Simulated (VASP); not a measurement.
# ThSi3Rh (I4mm) in VASP: a series of runs

One crystal, ThSi3Rh, is run at these levels: PBE; tasks: single point, relaxation of shape and atoms at fixed volume.

Program: VASP 6.6.1. These are calculated values, not measurements. Logs are shortened: lines on timing, memory, paths and dates and some standing lists are left out, and cuts for length are marked.

### 1 The crystal as given

The structure is tetragonal, space group I4mm (No. 107). The conventional cell has a = 4.278 Å, b = 4.278 Å, c = 9.670 Å, α = 90.00°, β = 90.00°, γ = 90.00°. Around Rh (site symmetry 4mm) lie 5 Si at 2.38 Å. Around Si (site symmetry 4mm) lie 1 Rh at 2.38 Å and 4 Si at 2.56 Å. Si (site symmetry 2mm) is surrounded by 2 Rh at 2.38 Å and 2 Si at 2.56 Å. Th (site symmetry 4mm) is surrounded by 12 Si at 3.13 to 3.33 Å and 5 Rh at 3.34 to 3.38 Å.

The cell comes from a database or a generator and needn't be the stable form of this composition.

### 2 Single point, PBE

INCAR

```
PREC = Accurate ; ENCUT = 520
EDIFF = 1E-7 ; ISMEAR = 0
SIGMA = 0.05 ; LREAL = False
LASPH = True ; NELM = 100
ALGO = Fast ; ISIF = 2
LWAVE = False ; LCHARG = False
GGA = PE ; NBANDS = 28
```

KPOINTS

```
Automatic mesh
0
Gamma
  8 8 8
```

POSCAR

```
ThSi3Rh
1.0
   -2.1390017361      2.1390017361      4.8350384097
    2.1390017361     -2.1390017361      4.8350384097
    2.1390017361      2.1390017361     -4.8350384097
Rh Si Th
1 3 1
Direct
    0.6553508416      0.6553508416      0.0000000000
    0.4096781355      0.4096781355      0.0000000000
    0.2642323911      0.7642323911      0.5000000000
    0.7642323911      0.2642323911      0.5000000000
    1.0005062505      1.0005062505      0.0000000000
```

Potentials or basis: VASP PAW PBE potentials, release 64 (Rh_pv, Si, Th).

Launch:

```console
> cat potpaw_PBE.64/Rh_pv/POTCAR potpaw_PBE.64/Si/POTCAR potpaw_PBE.64/Th/POTCAR > POTCAR
> mpirun -np 1 vasp_std > vasp.out
```

OUTCAR:

```text
PREC = Accurate
   ENCUT = 520
   EDIFF = 1E-7
   ISMEAR = 0
   LREAL = False
   LASPH = True
   NELM = 100
   ISIF = 2
   GGA = PE

 ion  position               nearest neighbor table
   1  0.655  0.655  0.000-   2 2.38   4 2.38   3 2.38   3 2.38   4 2.38   5 3.34   5 3.38   5 3.38
                             5 3.38   5 3.38
   2  0.410  0.410  0.000-   1 2.38   3 2.56   4 2.56   3 2.56   4 2.56   5 3.15   5 3.15   5 3.15
                             5 3.15
   3  0.264  0.764  0.500-   1 2.38   1 2.38   2 2.56   2 2.56   4 3.03   4 3.03   4 3.03   4 3.03
                             5 3.13   5 3.13   5 3.33   5 3.33
   4  0.764  0.264  0.500-   1 2.38   1 2.38   2 2.56   2 2.56   3 3.03   3 3.03   3 3.03   3 3.03
                             5 3.13   5 3.13   5 3.33   5 3.33
   5  0.001  0.001  0.000-   3 3.13   4 3.13   4 3.13   3 3.13   2 3.15   2 3.15   2 3.15   2 3.15
                             4 3.33   3 3.33   4 3.33   3 3.33   1 3.34   1 3.38   1 3.38   1 3.38

  LATTYP: Found a body centered tetragonal cell.
 ALAT       =     4.2780034722
 C/A-ratio  =     2.2604181792

  Lattice vectors:

 A1 = (  -2.1390017361,   2.1390017361,   4.8350384097)
 A2 = (   2.1390017361,  -2.1390017361,   4.8350384097)
 A3 = (   2.1390017361,   2.1390017361,  -4.8350384097)

Analysis of symmetry for initial positions (statically):
=====================================================================
 Subroutine PRICEL returns:
 Original cell was already a primitive cell.

 Routine SETGRP: Setting up the symmetry group for a
 body centered tetragonal supercell.

 Subroutine GETGRP returns: Found  8 space group operations
 (whereof  8 operations were pure point group operations)
 out of a pool of 16 trial point group operations.

The static configuration has the point symmetry C_4v.

Analysis of symmetry for dynamics (positions and initial velocities):
=====================================================================
 Subroutine PRICEL returns:
 Original cell was already a primitive cell.

 Routine SETGRP: Setting up the symmetry group for a
 body centered tetragonal supercell.

 Subroutine GETGRP returns: Found  8 space group operations
 (whereof  8 operations were pure point group operations)
 out of a pool of 16 trial point group operations.

The dynamic configuration has the point symmetry C_4v.

 Subroutine INISYM returns: Found  8 space group operations
 (whereof  8 operations are pure point group operations),
 and found     1 'primitive' translations

----------------------------------------------------------------------------------------

                                     Primitive cell

  volume of cell :      88.4876

  direct lattice vectors                    reciprocal lattice vectors
    -2.139001736  2.139001736  4.835038410     0.000000000  0.233753901  0.103411795
     2.139001736 -2.139001736  4.835038410     0.233753901  0.000000000  0.103411795
     2.139001736  2.139001736 -4.835038410     0.233753901  0.233753901  0.000000000

  length of vectors
     5.703354564  5.703354564  5.703354564     0.255606896  0.255606896  0.330577937

  position of ions in fractional coordinates (direct lattice)
     0.655350842  0.655350842  0.000000000
     0.409678136  0.409678136  0.000000000
     0.264232391  0.764232391  0.500000000
     0.764232391  0.264232391  0.500000000
     0.000506251  0.000506251  0.000000000

  ion indices of the primitive-cell ions
   primitive index   ion index
                 1           1
                 2           2
                 3           3
                 4           4
                 5           5

----------------------------------------------------------------------------------------

 KPOINTS: Automatic mesh

Automatic generation of k-mesh.
 Grid dimensions read from file:
 generate k-points for:    8    8    8

 Generating k-lattice:

  Cartesian coordinates                     Fractional coordinates (reciprocal lattice)
     0.000000000  0.029219238  0.012926474     0.125000000  0.000000000  0.000000000
     0.029219238  0.000000000  0.012926474     0.000000000  0.125000000  0.000000000
     0.029219238  0.029219238  0.000000000     0.000000000  0.000000000  0.125000000

  Length of vectors
     0.031950862  0.031950862  0.041322242

  Shift w.r.t. Gamma in fractional coordinates (k-lattice)
     0.000000000  0.000000000  0.000000000

 Subroutine IBZKPT returns following result:
 ===========================================

 Found     59 irreducible k-points:

 Following reciprocal coordinates:
            Coordinates               Weight
  0.000000  0.000000  0.000000      1.000000
  0.125000  0.000000  0.000000      8.000000
  0.250000  0.000000  0.000000      8.000000
  0.375000  0.000000 -0.000000      8.000000
  0.500000  0.000000  0.000000      4.000000
  0.125000  0.125000  0.000000      8.000000
[... 16 lines left out ...]
  0.250000  0.125000  0.125000     16.000000
  0.375000  0.125000  0.125000      8.000000
 [... further k-points ...]
   k-points           NKPTS =     59   k-points in BZ     NKDIM =     59   number of bands    NBANDS=     28
   number of dos      NEDOS =    301   number of ions     NIONS =      5
   total plane-waves  NPLWV =  74088
   dimension x,y,z NGX =    42 NGY =   42 NGZ =   42
   dimension x,y,z NGXF=    84 NGYF=   84 NGZF=   84
   ions per type =               1   3   1
   NGX,Y,Z   is equivalent  to a cutoff of  12.24, 12.24, 12.24 a.u.
   NGXF,Y,Z  is equivalent  to a cutoff of  24.48, 24.48, 24.48 a.u.
 SYSTEM =  unknown system
   PREC   = accura    normal or accurate (medium, high low for compatibility)
   ISTART =      0    job   : 0-new  1-cont  2-samecut
   ICHARG =      2    charge: 1-file 2-atom 10-const
   ISPIN  =      1    spin polarized calculation?
   LNONCOLLINEAR =      F non collinear calculations
   LSORBIT =      F    spin-orbit coupling
   LASPH  =      T    aspherical Exc in radial PAW
   ENCUT  =  520.0 eV  38.22 Ry    6.18 a.u.  10.60 10.60 10.60*2*pi/ulx,y,z
   NELM   =    100;   NELMIN=  2; NELMDL= -5     # of ELM steps
   EDIFF  = 0.1E-06   stopping-criterion for ELM
   LREAL  =      F    real-space projection
   EDIFFG = 0.1E-05   stopping-criterion for IOM
   NSW    =      0    number of steps for IOM
   IBRION =     -1    ionic relax: 0-MD 1-quasi-New 2-CG
   NFREE  =      0    steps in history (QN), initial steepest desc. (CG)
   ISIF   =      2    stress and relaxation
   ISYM   =      2    0-nonsym 1-usesym 2-fastsym
   POTIM  = 0.5000    time-step for ionic-motion
   TEBEG  =    0.0;   TEEND  =   0.0 temperature during run
   PSTRESS=    0.0 pullay stress
   NELECT =      39.0000    total number of electrons
   NUPDOWN=      -1.0000    fix difference up-down
   EMIN   =  10.00;   EMAX   =-10.00  energy-range for DOS
   EFERMI =   0.00;   METHOD = LEGACY
   ISMEAR =     0;   SIGMA  =   0.05  broadening in eV -4-tet -1-fermi 0-gaus
   EFERMI_NEDOS =   21; number of points for ismear=-14 and -15
   IALGO  =     68    algorithm
   IMIX   =      4    mixing-type and parameters
     AMIX     =   0.40;   BMIX     =  1.00
     AMIX_MAG =   1.60;   BMIX_MAG =  1.00
  volume/ion in A,a.u.               =      17.70       119.43
  Fermi-wavevector in a.u.,A,eV,Ry     =   1.245859  2.354333 21.118489  1.552165
  Thomas-Fermi vector in A             =   2.380063
   LORBIT       =      0    0 simple, 1 ext, 2 COOP (PROOUT), +10 PAW based schemes
   GGA     = PE    functional components
   LHFCALC =     F    Hartree Fock is set to
   AEXX    =    0.0000 exact exchange contribution
   IVDW    =     0    specifies the selected vdW correction
   LEPSILON=     F    determine dielectric tensor
   LRPA    =     F    only Hartree local field effects (RPA)
 non-spin polarized calculation
 RMM-DIIS sequential band-by-band and
 Gauss-broadening in eV      SIGMA  =   0.05
  energy-cutoff  :      520.00
  volume of cell :       88.49
 maximum number of plane-waves:      2416
   NGX = 21   NGY = 21   NGZ = 21

 number of electron      39.0000000 magnetization

 Free energy of the ion-electron system (eV)
  ---------------------------------------------------
  ext. energy  EPLUGINS =         0.00000000
  ---------------------------------------------------
  free energy    TOTEN  =       -35.07756415 eV

  energy without entropy =      -35.07552085  energy(sigma->0) =      -35.07654250

 E-fermi :   9.7117     XC(G=0): -11.5013

 val. band max:        9.7054331181   @ k =  -0.3750   0.3750   0.3750
 cond. band min:       9.7511603692   @ k =  -0.3750   0.5000   0.2500
 fundamental gap:      0.0457272511
 Fermi energy:         9.7116545235

 k-point     1 :       0.0000    0.0000    0.0000
  band No.  band energies     occupation
      1     -37.1492      2.00000
      2     -37.1354      2.00000
      3     -37.1354      2.00000
      4     -30.0504      2.00000
      5      -8.2042      2.00000
      6      -7.9361      2.00000
[... 20 lines left out ...]
     27      12.3330      0.00000
     28      12.6451      0.00000

 k-point     2 :       0.1250    0.0000    0.0000
  band No.  band energies     occupation
      1     -37.1492      2.00000
      2     -37.1357      2.00000
      3     -37.1354      2.00000
      4     -30.0491      2.00000
      5      -8.2048      2.00000
      6      -8.0000      2.00000
[... 20 lines left out ...]
     27      12.3562      0.00000
     28      13.3549      0.00000

 k-point     3 :       0.2500    0.0000    0.0000
  band No.  band energies     occupation
      1     -37.1491      2.00000
      2     -37.1366      2.00000
      3     -37.1354      2.00000
      4     -30.0458      2.00000
      5      -8.2161      2.00000
      6      -8.1347      2.00000
[... 616 lines left out ...]
      3     -37.1364      2.00000
      4     -30.0386      2.00000
      5      -8.2585      2.00000
      6      -8.1608      2.00000
[... 20 lines left out ...]
     27      12.3676      0.00000
     28      12.7237      0.00000

 k-point    24 :       0.3750    0.1250    0.1250
  band No.  band energies     occupation
      1     -37.1488      2.00000
      2     -37.1376      2.00000
      3     -37.1364      2.00000
      4     -30.0374      2.00000
      5      -8.3039      2.00000
      6      -8.1615      2.00000
[... 20 lines left out ...]
     27      12.3213      0.00000
     28      12.7201      0.00000

 [... further k-points ...]

------------------------ aborting loop because EDIFF is reached ----------------------------------------

  FORCE on cell =-STRESS in cart. coord.  units (eV):
  Direction    XX          YY          ZZ          XY          YZ          ZX
  --------------------------------------------------------------------------------------
  -------------------------------------------------------------------------------------
  Total        0.0595311      0.0595311      0.0511248      0.0000000      0.0000000      0.0000000
  in kB        1.0778850      1.0778850      0.9256781      0.0000000      0.0000000      0.0000000
  external PRESSURE =       1.0271494 kB  Pullay stress =       0.0000000 kB

 VOLUME and BASIS-vectors are now :
 -----------------------------------------------------------------------------
  energy-cutoff  :      520.00
  volume of cell :       88.49
      direct lattice vectors                 reciprocal lattice vectors
    -2.139001736  2.139001736  4.835038410     0.000000000  0.233753901  0.103411795
     2.139001736 -2.139001736  4.835038410     0.233753901  0.000000000  0.103411795
     2.139001736  2.139001736 -4.835038410     0.233753901  0.233753901  0.000000000

 POSITION                                       TOTAL-FORCE (eV/Angst)
 -----------------------------------------------------------------------------------
      0.00000      0.00000      6.33729         0.000000      0.000000     -0.011258
      0.00000      0.00000      3.96162        -0.000000     -0.000000     -0.006975
      2.13900      0.00000      2.55515        -0.000000      0.000000      0.009179
      0.00000      2.13900      2.55515         0.000000     -0.000000      0.009179
      0.00000      0.00000      0.00490         0.000000      0.000000     -0.000126
 -----------------------------------------------------------------------------------
    total drift:                               -0.000000     -0.000000     -0.002907

  FREE ENERGIE OF THE ION-ELECTRON SYSTEM (eV)
  ---------------------------------------------------
  free  energy   TOTEN  =       -35.0775641472 eV

  energy  without entropy=      -35.0755208461  energy(sigma->0) =      -35.07654250
```

Run time: 4.2 min. Hardware: 1 thread of Intel Xeon 6975P-C (Granite Rapids), shared host; peak memory 0.38 GiB.

What came out:

```yaml
Free_energy: -35.0776 eV
Pressure: 0.1 GPa
Largest_force: 0.011 eV/Å
Band_gap_on_the_k_mesh: none (metal or under the smearing width)
```

Forces on the atoms (eV/Å):
```
Rh   0.000  0.000 -0.011
Si   0.000  0.000 -0.007
Si   0.000  0.000  0.009
Si   0.000  0.000  0.009
Th   0.000  0.000  0.000
```

Levels at points of the mesh, in eV from the Fermi level:
| k point | band 16 | band 17 | band 18 | band 19 | band 20 | band 21 | band 22 | band 23 | band 24 | band 25 |
| --- | --- | --- | --- | --- | --- | --- | --- | --- | --- | --- |
| (0.00, 0.00, 0.00) | -2.85 | -2.06 | -2.06 | -0.36 | -0.36 | 0.77 | 0.97 | 1.57 | 1.81 | 1.81 |
| (0.50, 0.00, 0.00) | -2.78 | -2.51 | -1.88 | -0.98 | -0.55 | 0.95 | 1.33 | 1.72 | 1.96 | 1.99 |
| (0.50, 0.50, 0.00) | -3.10 | -2.91 | -2.32 | -2.13 | 1.42 | 1.45 | 1.71 | 2.04 | 2.05 | 2.10 |
| (0.50, 0.50, 0.50) | -2.84 | -2.73 | -0.83 | 0.18 | 0.18 | 0.92 | 1.01 | 1.36 | 1.76 | 1.87 |

Caveat: spin-orbit coupling is left out, which moves the levels of the heavy elements.

### 3 Relaxation of shape and atoms at fixed volume, PBE

INCAR

```
PREC = Accurate
ENCUT = 600
EDIFF = 1E-6
ISMEAR = 0
SIGMA = 0.05
LREAL = F
LASPH = T
NELM = 100
ALGO = Fast
ISIF = 4
LWAVE = F
LCHARG = F
GGA = PE
IBRION = 2
NSW = 60
EDIFFG = -0.01
```

KPOINTS is that of step 2.

POSCAR

```
ThSi3Rh
1.0
   -2.1412767329      2.1412767329      4.8247699063
    2.1412767329     -2.1412767329      4.8247699063
    2.1412767329      2.1412767329     -4.8247699063
Rh Si Th
1 3 1
Direct
    0.6556306941      0.6556306941      0.0000000000
    0.4089051071      0.4089051071      0.0000000000
    0.2644529503      0.7644529503      0.5000000000
    0.7644529503      0.2644529503      0.5000000000
    1.0005583081      1.0005583081      0.0000000000
```

Potentials or basis: VASP PAW PBE potentials, release 64 (Rh_pv, Si, Th).

Launch:

```console
> cat potpaw_PBE.64/Rh_pv/POTCAR potpaw_PBE.64/Si/POTCAR potpaw_PBE.64/Th/POTCAR > POTCAR
> mpirun -np 1 vasp_std > vasp.out
```

Run time: 6.1 min. Hardware: 1 thread of Intel Xeon 6975P-C (Granite Rapids), shared host; peak memory 0.48 GiB.

The run converged. Its results:

| Item | Value |
| --- | --- |
| Free energy | -35.0778 eV |
| Energy gained by relaxing | 0.1 meV/atom |
| Ionic steps | 5 |
| Pressure after relaxing | 0.0 GPa |
| Largest force after relaxing | 0.008 eV/Å |
| Band gap on the k mesh | none (metal or under the smearing width) |

Forces on the atoms (eV/Å):
```
Rh   0.000  0.000 -0.006
Si   0.000  0.000  0.006
Si   0.000  0.000  0.005
Si   0.000  0.000  0.005
Th   0.000  0.000 -0.008
```

The path:
```csv
step,energy change (eV),largest force (eV/Å),pressure (GPa),volume (Å³)
1,0.0000,0.0796,0.06,88.49
2,-0.0005,0.0178,0.06,88.49
3,-0.0005,0.0095,0.06,88.49
4,-0.0005,0.0100,0.06,88.49
5,-0.0005,0.0085,0.05,88.49
```

Final structure:
```xyz
5
Lattice="-2.1394 2.1394 4.8331 2.1394 -2.1394 4.8331 2.1394 2.1394 -4.8331" Properties=species:S:1:pos:R:3 pbc="T T T"
Rh    0.0000    0.0000    6.3340
Si    0.0000    0.0000    3.9579
Si    2.1394    0.0000    2.5544
Si    0.0000    2.1394    2.5544
Th    0.0000    0.0000    0.0073
```

Levels at points of the mesh, in eV from the Fermi level:
| k point | band 16 | band 17 | band 18 | band 19 | band 20 | band 21 | band 22 | band 23 |
| --- | --- | --- | --- | --- | --- | --- | --- | --- |
| (0.00, 0.00, 0.00) | -2.84 | -2.05 | -2.05 | -0.36 | -0.36 | 0.76 | 0.97 | 1.57 |
| (0.50, 0.00, 0.00) | -2.78 | -2.50 | -1.87 | -0.98 | -0.55 | 0.96 | 1.33 | 1.72 |
| (0.50, 0.50, 0.00) | -3.09 | -2.90 | -2.32 | -2.13 | 1.43 | 1.45 | 1.71 | 2.05 |
| (0.50, 0.50, 0.50) | -2.84 | -2.72 | -0.84 | 0.18 | 0.18 | 0.92 | 1.02 | 1.37 |

Caveat: spin-orbit coupling is left out, which moves the levels of the heavy elements.

(Part 1 of 2 ends here.)
